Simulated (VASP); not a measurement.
# ZnNi3 (Pm-3m) in VASP: single point with PBEsol

Aim: the single point of ZnNi3 with PBEsol.

Everything below comes from runs of VASP 6.6.1. Logs are shortened: lines on timing, memory, paths and dates and some standing lists are left out, and cuts for length are marked.

### 1 The cell of the first run

The structure is cubic, space group Pm-3m (No. 221). Conventional cell: a = 3.531 Å, b = 3.531 Å, c = 3.531 Å, α = 90.00°, β = 90.00°, γ = 90.00°. Within 3.3 Å of Zn (site symmetry m-3m) lie 12 Ni at 2.50 Å. Within 3.3 Å of Ni (site symmetry 4/mmm) lie 4 Zn at 2.50 Å and 8 Ni at 2.50 Å.

### 2 Single point, PBEsol, collinear spin, ferromagnetic start

The input, INCAR:

```
PREC = Accurate
ENCUT = 520
EDIFF = 1E-6
ISMEAR = -1
SIGMA = 0.1
LREAL = F
LASPH = T
NELM = 150
ALGO = Normal
ISIF = 2
LWAVE = F
LCHARG = F
ISPIN = 2
MAGMOM = 0 1.5 1.5 1.5
LORBIT = 11
LMAXMIX = 4
GGA = PS
NBANDS = 33
```

The input, KPOINTS:

```
Automatic mesh
0
Gamma
  5 5 5
  0.5 0.5 0.5
```

The input, POSCAR:

```
ZnNi3
1.0
    3.5314670000      0.0000000000      0.0000000000
    0.0000000000      3.5314670000      0.0000000000
    0.0000000000      0.0000000000      3.5314670000
Zn Ni
1 3
Direct
    0.0000000000      0.0000000000      0.0000000000
    0.0000000000      0.5000000000      0.5000000000
    0.5000000000      0.0000000000      0.5000000000
    0.5000000000      0.5000000000      0.0000000000
```

Potentials or basis: VASP PAW PBE potentials, release 64 (Zn, Ni).

Started as:

```bash
> cat potpaw_PBE.64/Zn/POTCAR potpaw_PBE.64/Ni/POTCAR > POTCAR
> mpirun -np 1 vasp_std > vasp.out
```

OUTCAR:

```text
PREC = Accurate
   ENCUT = 520
   EDIFF = 1E-6
   ISMEAR = -1
   LREAL = F
   LASPH = T
   NELM = 150
   ISIF = 2
   ISPIN = 2
   LORBIT = 11
   GGA = PS

 ion  position               nearest neighbor table
   1  0.000  0.000  0.000-   2 2.50   3 2.50   4 2.50   2 2.50   3 2.50   2 2.50   4 2.50   2 2.50
                             3 2.50   4 2.50   3 2.50   4 2.50
   2  0.000  0.500  0.500-   1 2.50   3 2.50   4 2.50   1 2.50   4 2.50   1 2.50   3 2.50   1 2.50
                             3 2.50   4 2.50   4 2.50   3 2.50
   3  0.500  0.000  0.500-   1 2.50   2 2.50   4 2.50   1 2.50   4 2.50   2 2.50   4 2.50   4 2.50
                             1 2.50   2 2.50   1 2.50   2 2.50
   4  0.500  0.500  0.000-   1 2.50   2 2.50   3 2.50   2 2.50   3 2.50   1 2.50   3 2.50   3 2.50
                             1 2.50   2 2.50   2 2.50   1 2.50

  LATTYP: Found a simple cubic cell.
 ALAT       =     3.5314670000

  Lattice vectors:

 A1 = (   3.5314670000,   0.0000000000,   0.0000000000)
 A2 = (   0.0000000000,   3.5314670000,   0.0000000000)
 A3 = (   0.0000000000,   0.0000000000,   3.5314670000)

Analysis of symmetry for initial positions (statically):
=====================================================================
 Subroutine PRICEL returns:
 Original cell was already a primitive cell.

 Routine SETGRP: Setting up the symmetry group for a
 simple cubic supercell.

 Subroutine GETGRP returns: Found 48 space group operations
 (whereof 48 operations were pure point group operations)
 out of a pool of 48 trial point group operations.

The static configuration has the point symmetry O_h .

Analysis of symmetry for dynamics (positions and initial velocities):
=====================================================================
 Subroutine PRICEL returns:
 Original cell was already a primitive cell.

 Routine SETGRP: Setting up the symmetry group for a
 simple cubic supercell.

 Subroutine GETGRP returns: Found 48 space group operations
 (whereof 48 operations were pure point group operations)
 out of a pool of 48 trial point group operations.

The dynamic configuration has the point symmetry O_h .

Analysis of structural, dynamic, and magnetic symmetry:
=====================================================================
 Subroutine PRICEL returns:
 Original cell was already a primitive cell.

 Routine SETGRP: Setting up the symmetry group for a
 simple cubic supercell.

 Subroutine GETGRP returns: Found 48 space group operations
 (whereof 48 operations were pure point group operations)
 out of a pool of 48 trial point group operations.

The overall configuration has the point symmetry O_h .

 Subroutine INISYM returns: Found 48 space group operations
 (whereof 48 operations are pure point group operations),
 and found     1 'primitive' translations

----------------------------------------------------------------------------------------

                                     Primitive cell

  volume of cell :      44.0418

  direct lattice vectors                    reciprocal lattice vectors
     3.531467000  0.000000000  0.000000000     0.283168440  0.000000000  0.000000000
     0.000000000  3.531467000  0.000000000     0.000000000  0.283168440  0.000000000
     0.000000000  0.000000000  3.531467000     0.000000000  0.000000000  0.283168440

  length of vectors
     3.531467000  3.531467000  3.531467000     0.283168440  0.283168440  0.283168440

  position of ions in fractional coordinates (direct lattice)
     0.000000000  0.000000000  0.000000000
     0.000000000  0.500000000  0.500000000
     0.500000000  0.000000000  0.500000000
     0.500000000  0.500000000  0.000000000

  ion indices of the primitive-cell ions
   primitive index   ion index
                 1           1
                 2           2
                 3           3
                 4           4

----------------------------------------------------------------------------------------

 KPOINTS: Automatic mesh

Automatic generation of k-mesh.
 Grid dimensions read from file:
 generate k-points for:    5    5    5

 Generating k-lattice:

  Cartesian coordinates                     Fractional coordinates (reciprocal lattice)
     0.056633688  0.000000000  0.000000000     0.200000000  0.000000000  0.000000000
     0.000000000  0.056633688  0.000000000     0.000000000  0.200000000  0.000000000
     0.000000000  0.000000000  0.056633688     0.000000000  0.000000000  0.200000000

  Length of vectors
     0.056633688  0.056633688  0.056633688

  Shift w.r.t. Gamma in fractional coordinates (k-lattice)
     0.500000000  0.500000000  0.500000000

 Subroutine IBZKPT returns following result:
 ===========================================

 Found     10 irreducible k-points:

 Following reciprocal coordinates:
            Coordinates               Weight
  0.100000  0.100000  0.100000      8.000000
  0.300000  0.100000  0.100000     24.000000
  0.500000  0.100000  0.100000     12.000000
  0.300000  0.300000  0.100000     24.000000
  0.500000  0.300000  0.100000     24.000000
  0.500000  0.500000  0.100000      6.000000
  0.300000  0.300000  0.300000      8.000000
  0.500000  0.300000  0.300000     12.000000
  0.500000  0.500000  0.300000      6.000000
  0.500000  0.500000  0.500000      1.000000
   k-points           NKPTS =     10   k-points in BZ     NKDIM =     10   number of bands    NBANDS=     33
   number of dos      NEDOS =    301   number of ions     NIONS =      4
   total plane-waves  NPLWV =  21952
   dimension x,y,z NGX =    28 NGY =   28 NGZ =   28
   dimension x,y,z NGXF=    56 NGYF=   56 NGZF=   56
   ions per type =               1   3
   NGX,Y,Z   is equivalent  to a cutoff of  13.18, 13.18, 13.18 a.u.
   NGXF,Y,Z  is equivalent  to a cutoff of  26.36, 26.36, 26.36 a.u.
 SYSTEM =  unknown system
   PREC   = accura    normal or accurate (medium, high low for compatibility)
   ISTART =      0    job   : 0-new  1-cont  2-samecut
   ICHARG =      2    charge: 1-file 2-atom 10-const
   ISPIN  =      2    spin polarized calculation?
   LNONCOLLINEAR =      F non collinear calculations
   LSORBIT =      F    spin-orbit coupling
   LASPH  =      T    aspherical Exc in radial PAW
   ENCUT  =  520.0 eV  38.22 Ry    6.18 a.u.   6.57  6.57  6.57*2*pi/ulx,y,z
   NELM   =    150;   NELMIN=  2; NELMDL= -5     # of ELM steps
   EDIFF  = 0.1E-05   stopping-criterion for ELM
   LREAL  =      F    real-space projection
   EDIFFG = 0.1E-04   stopping-criterion for IOM
   NSW    =      0    number of steps for IOM
   IBRION =     -1    ionic relax: 0-MD 1-quasi-New 2-CG
   NFREE  =      0    steps in history (QN), initial steepest desc. (CG)
   ISIF   =      2    stress and relaxation
   ISYM   =      2    0-nonsym 1-usesym 2-fastsym
   POTIM  = 0.5000    time-step for ionic-motion
   TEBEG  =    0.0;   TEEND  =   0.0 temperature during run
   PSTRESS=    0.0 pullay stress
   NELECT =      42.0000    total number of electrons
   NUPDOWN=      -1.0000    fix difference up-down
   EMIN   =  10.00;   EMAX   =-10.00  energy-range for DOS
   EFERMI =   0.00;   METHOD = LEGACY
   ISMEAR =    -1;   SIGMA  =   0.10  broadening in eV -4-tet -1-fermi 0-gaus
   EFERMI_NEDOS =   21; number of points for ismear=-14 and -15
   IALGO  =     38    algorithm
   IMIX   =      4    mixing-type and parameters
     AMIX     =   0.40;   BMIX     =  1.00
     AMIX_MAG =   1.60;   BMIX_MAG =  1.00
  volume/ion in A,a.u.               =      11.01        74.30
  Fermi-wavevector in a.u.,A,eV,Ry     =   1.611398  3.045100 35.328928  2.596603
  Thomas-Fermi vector in A             =   2.706794
   LORBIT       =     11    0 simple, 1 ext, 2 COOP (PROOUT), +10 PAW based schemes
   GGA     = PS    functional components
   LHFCALC =     F    Hartree Fock is set to
   AEXX    =    0.0000 exact exchange contribution
   IVDW    =     0    specifies the selected vdW correction
   LEPSILON=     F    determine dielectric tensor
   LRPA    =     F    only Hartree local field effects (RPA)
 spin polarized calculation
  energy-cutoff  :      520.00
  volume of cell :       44.04
 maximum number of plane-waves:      1208
 NGX is ok and might be reduce to    28
   NGX = 13   NGY = 13   NGZ = 13

 number of electron      42.0000004 magnetization       1.0863343

 Free energy of the ion-electron system (eV)
  ---------------------------------------------------
  ext. energy  EPLUGINS =         0.00000000
  ---------------------------------------------------
  free energy    TOTEN  =       -20.55847280 eV

  energy without entropy =      -20.39453853  energy(sigma->0) =      -20.47650567

 E-fermi :   7.7042     XC(G=0): -13.3901

 val. band max:        7.6951964436   @ k =   0.5000   0.3000   0.1000
 cond. band min:       7.7060188791   @ k =   0.5000   0.5000   0.3000
 fundamental gap:      0.0108224355
 Fermi energy:         7.7042192062

 spin component 1

 k-point     1 :       0.1000    0.1000    0.1000
  band No.  band energies     occupation
      1      -1.6198      1.00000
      2       0.5141      1.00000
      3       0.5141      1.00000
      4       0.7778      1.00000
      5       0.7778      1.00000
      6       0.7933      1.00000
[... 349 lines left out ...]
     32      29.7887      0.00000
     33      30.3001      0.00000
 Fermi energy:         7.7042192062

 spin component 2

 k-point     1 :       0.1000    0.1000    0.1000
  band No.  band energies     occupation
      1      -1.6174      1.00000
      2       0.5256      1.00000
      3       0.5256      1.00000
      4       0.7885      1.00000
      5       0.7885      1.00000
      6       0.8028      1.00000
[... 349 lines left out ...]
     32      29.7598      0.00000
     33      30.3180      0.00000

------------------------ aborting loop because EDIFF is reached ----------------------------------------

  FORCE on cell =-STRESS in cart. coord.  units (eV):
  Direction    XX          YY          ZZ          XY          YZ          ZX
  --------------------------------------------------------------------------------------
  -------------------------------------------------------------------------------------
  Total       -0.3721730     -0.3721730     -0.3721730      0.0000000      0.0000000     -0.0000000
  in kB      -13.5391054    -13.5391054    -13.5391054      0.0000000      0.0000000     -0.0000000
  external PRESSURE =     -13.5391054 kB  Pullay stress =       0.0000000 kB

 VOLUME and BASIS-vectors are now :
 -----------------------------------------------------------------------------
  energy-cutoff  :      520.00
  volume of cell :       44.04
      direct lattice vectors                 reciprocal lattice vectors
     3.531467000  0.000000000  0.000000000     0.283168440  0.000000000  0.000000000
     0.000000000  3.531467000  0.000000000     0.000000000  0.283168440  0.000000000
     0.000000000  0.000000000  3.531467000     0.000000000  0.000000000  0.283168440

 POSITION                                       TOTAL-FORCE (eV/Angst)
 -----------------------------------------------------------------------------------
      0.00000      0.00000      0.00000         0.000000      0.000000      0.000000
      0.00000      1.76573      1.76573         0.000000      0.000000      0.000000
      1.76573      0.00000      1.76573         0.000000      0.000000      0.000000
      1.76573      1.76573      0.00000         0.000000      0.000000      0.000000
 -----------------------------------------------------------------------------------
    total drift:                                0.000000      0.000000      0.000000

  FREE ENERGIE OF THE ION-ELECTRON SYSTEM (eV)
  ---------------------------------------------------
  free  energy   TOTEN  =       -20.5584727993 eV

  energy  without entropy=      -20.3945385325  energy(sigma->0) =      -20.47650567

 total charge

# of ion       s       p       d       tot
------------------------------------------
    1        0.629   0.616   9.763  11.008
    2        0.489   0.495   8.368   9.352
    3        0.489   0.495   8.368   9.352
    4        0.489   0.495   8.368   9.352
--------------------------------------------------
tot          2.097   2.101  34.865  39.063

 magnetization (x)

# of ion       s       p       d       tot
------------------------------------------
    1       -0.000  -0.014   0.001  -0.013
    2       -0.001  -0.004   0.376   0.370
    3       -0.001  -0.004   0.376   0.370
    4       -0.001  -0.004   0.376   0.370
--------------------------------------------------
tot         -0.004  -0.027   1.129   1.098
```

Run time: 17 s. Hardware: 1 thread of Intel Xeon 6975P-C (Granite Rapids), shared host; peak memory 0.17 GiB.

Results:

```yaml
Free_energy: -20.5585 eV
Pressure: -1.4 GPa
Net_moment: 1.09 μB per cell
Site_moments: Zn -0.01; Ni +0.37 μB
Valence_electrons_inside_the_program's_atomic_spheres: Zn 11.01; Ni 9.35
```

Caveat: the PAW data sets were made with another functional, which shifts forces and pressure a little.
